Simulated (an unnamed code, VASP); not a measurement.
## FeO (Wuestite) in two plane-wave programs

Wanted: the spread between two codes on one cell, functional and k mesh. The cell comes out of the VASP series on this material, whose earlier steps may have relaxed, scaled or displaced it; both programs get it as it stands.

Method: plane waves, with VASP 6.6.1 beside it; relaxation of cell and atoms at LDA, in the unnamed code.

### 1. The structure

It takes space group R-3m (No. 166, trigonal). Conventional cell: a = 2.738 Å, b = 2.738 Å, c = 8.125 Å, α = 90.00°, β = 90.00°, γ = 120.00°. Nearest to Fe lie 6 O at 2.08 Å. O has 6 Fe at 2.08 Å nearest. Farther neighbours and most contacts between anions are not listed.

### 2. VASP: relaxation of cell and atoms, LDA

The relaxed volume is the usual yardstick between codes: its relative difference is about their pressure difference at one cell divided by the bulk modulus.

Lines of VASP's logs that name or quote its potential files are left out.

The input, INCAR:

```
SYSTEM = FeO
PREC = Accurate
ENCUT = 520
EDIFF = 1E-06
NELM = 100
ISMEAR = 0
SIGMA = 0.03
LREAL = .FALSE.
ALGO = Normal
GGA = CA
NBANDS = 22
ISPIN = 2
MAGMOM = 3 -3 0 0
LMAXMIX = 4
LORBIT = 11
LWAVE = .FALSE.
LCHARG = .FALSE.
KPAR = 4
IBRION = 2
NSW = 50
ISIF = 3
EDIFFG = -0.004
```

The input, POSCAR:

```
FeO
1.0
    0.0000000000      1.9362891086      1.9362891086
    1.9362891086      0.0000000000      1.9362891086
    4.4181902457      4.4181902457     -0.5456120286
Fe O
2 2
Direct
    0.0000000000      0.0000000000      0.0000000000
    0.0000000000      0.0000000000      0.5000000000
    0.5000000000      0.5000000000      0.2500000000
    0.5000000000      0.5000000000      0.7500000000
```

The input, KPOINTS:

```
Automatic mesh
0
Gamma
8 8 8
0 0 0
```

The projector-augmented-wave data sets are Fe and O (LDA family, release 64).

Launch:

```
$ mpirun -np 4 vasp_std
```

Numbers of over 12 decimals in the logs are rounded to 6 here.

The program printed:

```text
[banner, memory and clock lines left out]
running    4 mpi-ranks, on    1 nodes
 distrk:  each k-point on    1 cores,    4 groups
 distr:  one band on    1 cores,    1 groups

 POSCAR found type information on POSCAR FeO
 POSCAR found :  2 types and       4 ions
 LDA part: xc-table for (Slater(with rela. corr.)+CA(PZ))
 , standard interpolation
 POSCAR, INCAR and KPOINTS ok, starting setup
 FFT: planning ... GRIDC
 FFT: planning ... GRID_SOFT
 FFT: planning ... GRID
 WAVECAR not read
 entering main loop
       N       E                     dE             d eps       ncg     rms          rms(c)
DAV:   1     0.238929255402E+03    0.23893E+03   -0.13633E+04  5944   0.164E+03
DAV:   2    -0.103756383941E+02   -0.24930E+03   -0.22990E+03  5804   0.356E+02
DAV:   3    -0.370593104276E+02   -0.26684E+02   -0.25055E+02  6966   0.134E+02
DAV:   4    -0.378967650809E+02   -0.83745E+00   -0.83428E+00  6292   0.260E+01
DAV:   5    -0.379143752932E+02   -0.17610E-01   -0.17597E-01  7052   0.350E+00    0.249E+01
DAV:   6    -0.347339559527E+02    0.31804E+01   -0.30637E+01  7950   0.937E+01    0.254E+01
DAV:   7    -0.333069341643E+02    0.14270E+01   -0.92187E+00  7962   0.621E+01    0.134E+01
DAV:   8    -0.333284182321E+02   -0.21484E-01   -0.93252E-01  6916   0.802E+00    0.750E+00
DAV:   9    -0.332725609011E+02    0.55857E-01   -0.18492E-01  9950   0.111E+01    0.193E+00
DAV:  10    -0.332695416670E+02    0.30192E-02   -0.64052E-02  8490   0.659E+00    0.409E-01
DAV:  11    -0.332693999712E+02    0.14170E-03   -0.14629E-02  8892   0.139E+00    0.105E-01
DAV:  12    -0.332694758016E+02   -0.75830E-04   -0.69167E-04  7902   0.243E-01    0.976E-02
DAV:  13    -0.332694633963E+02    0.12405E-04   -0.66489E-05  8300   0.213E-01    0.416E-02
DAV:  14    -0.332694517904E+02    0.11606E-04   -0.54099E-05  8970   0.871E-02    0.906E-03
DAV:  15    -0.332694508662E+02    0.92426E-06   -0.27742E-06  5144   0.223E-02
   1 F= -.33269451E+02 E0= -.33268766E+02  d E =-.332695E+02  mag=    -0.0000
 curvature:   0.00 expect dE= 0.000E+00 dE for cont linesearch  0.000E+00
 trial: gam= 0.00000 g(F)=  0.842E-60 g(S)=  0.162E-03 ort = 0.000E+00 (trialstep = 0.100E+01)
 search vector abs. value=  0.162E-03
 bond charge predicted
       N       E                     dE             d eps       ncg     rms          rms(c)
DAV:   1    -0.332700435317E+02   -0.59174E-03   -0.18862E-02  7200   0.164E+00    0.208E-01
DAV:   2    -0.332695718134E+02    0.47172E-03   -0.11780E-03  7604   0.366E-01    0.137E-01
DAV:   3    -0.332695497397E+02    0.22074E-04   -0.72512E-05  7216   0.126E-01    0.630E-02
DAV:   4    -0.332695335515E+02    0.16188E-04   -0.95400E-06  8740   0.385E-02    0.305E-02
DAV:   5    -0.332695290569E+02    0.44946E-05   -0.45443E-06  6376   0.251E-02    0.881E-03
DAV:   6    -0.332695290972E+02   -0.40315E-07   -0.28570E-07  3298   0.110E-02
   2 F= -.33269529E+02 E0= -.33268846E+02  d E =-.782310E-04  mag=     0.0000
 trial-energy change:   -0.000078  1 .order   -0.000057   -0.000162    0.000048
 step:   0.8487(harm=  0.7708)  dis= 0.00000  next Energy=   -33.269533 (dE=-0.818E-04)
 bond charge predicted
       N       E                     dE             d eps       ncg     rms          rms(c)
DAV:   1    -0.332695441786E+02   -0.15122E-04   -0.42055E-04  7118   0.241E-01    0.308E-02
DAV:   2    -0.332695337499E+02    0.10429E-04   -0.26091E-05  7638   0.548E-02    0.201E-02
DAV:   3    -0.332695332374E+02    0.51251E-06   -0.13814E-06  3660   0.186E-02
   3 F= -.33269533E+02 E0= -.33268850E+02  d E =-.823712E-04  mag=    -0.0000
 curvature:  -0.34 expect dE=-0.405E-05 dE for cont linesearch -0.177E-06
 trial: gam= 0.12988 g(F)=  0.223E-58 g(S)=  0.119E-04 ort =-0.919E-05 (trialstep = 0.970E+00)
 search vector abs. value=  0.122E-04
 reached required accuracy - stopping structural energy minimisation
```

From OUTCAR (step 2):

```text
ion  position               nearest neighbor table
   1  0.000  0.000  0.000-   3 2.08   4 2.08   3 2.08   4 2.08   4 2.08   3 2.08
   2  0.000  0.000  0.500-   3 2.08   4 2.08   3 2.08   4 2.08   3 2.08   4 2.08
   3  0.500  0.500  0.250-   1 2.08   2 2.08   1 2.08   2 2.08   1 2.08   2 2.08
   4  0.500  0.500  0.750-   1 2.08   2 2.08   1 2.08   2 2.08   2 2.08   1 2.08

  LATTYP: Found a trigonal (rhomboedric) cell.
 ALAT       =     5.6427007325
 COS(alpha) =     0.8822485212

 Subroutine GETGRP returns: Found 12 space group operations
 (whereof 12 operations were pure point group operations)

The static configuration has the point symmetry D_3d.

 Found     65 irreducible k-points:

   k-points           NKPTS =     65   k-points in BZ     NKDIM =     65   number of bands    NBANDS=     22

   dimension x,y,z NGX =    20 NGY =   20 NGZ =   48
   dimension x,y,z NGXF=    40 NGYF=   40 NGZF=   96

   ENCUT  =  520.0 eV  38.22 Ry    6.18 a.u.   5.09  5.09 11.66*2*pi/ulx,y,z

   NELECT =      28.0000    total number of electrons

 k-points in reciprocal lattice and weights: Automatic mesh
   0.00000000  0.00000000  0.00000000       0.002
   0.12500000  0.00000000  0.00000000       0.012
   0.25000000  0.00000000  0.00000000       0.012
   0.37500000  0.00000000 -0.00000000       0.012
   0.50000000  0.00000000  0.00000000       0.006
   0.12500000  0.12500000  0.00000000       0.012
   0.25000000  0.12500000 -0.00000000       0.023
   0.37500000  0.12500000 -0.00000000       0.023
   0.50000000  0.12500000  0.00000000       0.023
[...]
0.00000000  0.00000000  0.50000000       0.002
   0.50000000  0.00000000  0.50000000       0.006

 average (electrostatic) potential at core
       1 -43.3462       2 -43.3462       3 -70.6735       4 -70.6735

 E-fermi :   6.8456

 spin component 1
 k-point     1 :       0.0000    0.0000    0.0000
  band No.  band energies     occupation
    ...
     10       4.1496      1.00000
     11       4.1496      1.00000
     12       5.1490      1.00000
     13       5.1490      1.00000
     14       6.2957      1.00000
     15       6.9886      0.00000
     16       6.9886      0.00000
     17       8.8720      0.00000
     18       8.8720      0.00000
     19       8.8818      0.00000
    ...

 k-point     2 :       0.1250    0.0000    0.0000
  band No.  band energies     occupation
    ...
     10       4.2957      1.00000
     11       4.3725      1.00000
     12       5.5681      1.00000
     13       5.6735      1.00000
     14       6.3679      1.00000
     15       6.9233      0.00013
     16       7.1980      0.00000
     17       8.6120      0.00000
     18       8.7045      0.00000
     19       9.7960      0.00000
    ...

 k-point     3 :       0.2500    0.0000    0.0000
  band No.  band energies     occupation
    ...
     10       4.5371      1.00000
     11       4.6984      1.00000
     12       6.0437      1.00000
     13       6.0624      1.00000
     14       6.1666      1.00000
     15       7.1178      0.00000
     16       7.5923      0.00000
     17       8.6312      0.00000
     18       8.6831      0.00000
     19      11.2300      0.00000
    ...

 k-point     4 :       0.3750    0.0000   -0.0000
  band No.  band energies     occupation
    ...
     10       5.0194      1.00000
     11       5.0522      1.00000
     12       5.8080      1.00000
     13       5.8112      1.00000
     14       6.2095      1.00000
     15       7.7168      0.00000
     16       7.9366      0.00000
     17       9.0087      0.00000
     18       9.3121      0.00000
     19      11.7123      0.00000
    ...

 k-point     5 :       0.5000    0.0000    0.0000
  band No.  band energies     occupation
    ...
     10       5.1414      1.00000
     11       5.2444      1.00000
     12       5.5737      1.00000
     13       5.7252      1.00000
     14       6.2487      1.00000
     15       8.1202      0.00000
     16       8.2031      0.00000
     17       9.2270      0.00000
     18       9.6491      0.00000
     19      11.3940      0.00000
    ...

 k-point     6 :       0.1250    0.1250    0.0000
  band No.  band energies     occupation
    ...
     10       4.3480      1.00000
     11       4.5974      1.00000
     12       5.2483      1.00000
     13       5.5800      1.00000
     14       6.4411      1.00000
     15       6.9769      0.00000
     16       7.1213      0.00000
     17       8.2756      0.00000
     18       8.9112      0.00000
     19      10.1794      0.00000
    ...

  Total       -0.0152104     -0.0152104     -0.0152104      0.0069547     -0.0069547     -0.0069547
  in kB       -0.6918061     -0.6918061     -0.6918061      0.3163161     -0.3163161     -0.3163161
  external PRESSURE =      -0.6918061 kB  Pullay stress =       0.0000000 kB

  energy-cutoff  :      520.00
  volume of cell :       35.23
      direct lattice vectors                 reciprocal lattice vectors
    -0.000000000  1.936563167  1.936563167    -0.243101324  0.273277391  0.243101324
     1.936563167 -0.000000000  1.936563167     0.273277391 -0.243101324  0.243101324
     4.422031238  4.422031238 -0.548904904     0.106462629  0.106462629 -0.106462629

 POSITION                                       TOTAL-FORCE (eV/Angst)
 -----------------------------------------------------------------------------------
      0.00000      0.00000      0.00000         0.000000      0.000000     -0.000000
      2.21102      2.21102     -0.27445         0.000000      0.000000     -0.000000
      2.07379      2.07379      1.79934        -0.000000      0.000000      0.000000
      4.28481      4.28481      1.52488        -0.000000     -0.000000     -0.000000
 -----------------------------------------------------------------------------------
    total drift:                                0.000000      0.000000     -0.000000

  FREE ENERGIE OF THE ION-ELECTRON SYSTEM (eV)
  ---------------------------------------------------
  free  energy   TOTEN  =       -33.2695332374 eV

  energy  without entropy=      -33.2681667367  energy(sigma->0) =      -33.26884999

 reached required accuracy - stopping structural energy minimisation

 total charge
# of ion       s       p       d       tot
------------------------------------------
    1        0.333   0.450   6.253   7.035
    2        0.333   0.450   6.253   7.035
    3        1.556   3.431   0.000   4.987
    4        1.556   3.431   0.000   4.987
--------------------------------------------------
tot          3.778   7.761  12.505  24.044

 magnetization (x)
# of ion       s       p       d       tot
------------------------------------------
    1       -0.005  -0.011   3.180   3.165
    2        0.005   0.011  -3.180  -3.165
    3        0.000   0.000   0.000   0.000
    4        0.000   0.000   0.000   0.000
--------------------------------------------------
tot          0.000   0.000   0.000   0.000

[... 1 further part left out ...]
```

The magnetic state follows from one typed start and may not be the lowest. Oxides and halides of Fe are often magnetic insulators, and a metal at this level, without U or exact exchange, may be an artefact. The run keeps the 12 symmetry operations of its start, so it cannot find a distortion of lower symmetry.

(Continued in part 2 of 2.)

[Lines on the potential files, build, host, timing and source positions are cut from VASP's logs without a mark.]

[Logs are printed without paths, hosts, clocks, repeated set-up lines and the standing remarks that a program may print on its own settings, such as how far it seeks lower states.]

[Hosts, paths, dates, database ids (printed as entryN), source tags and the programs' standing remarks are cut or masked in the printed files.]
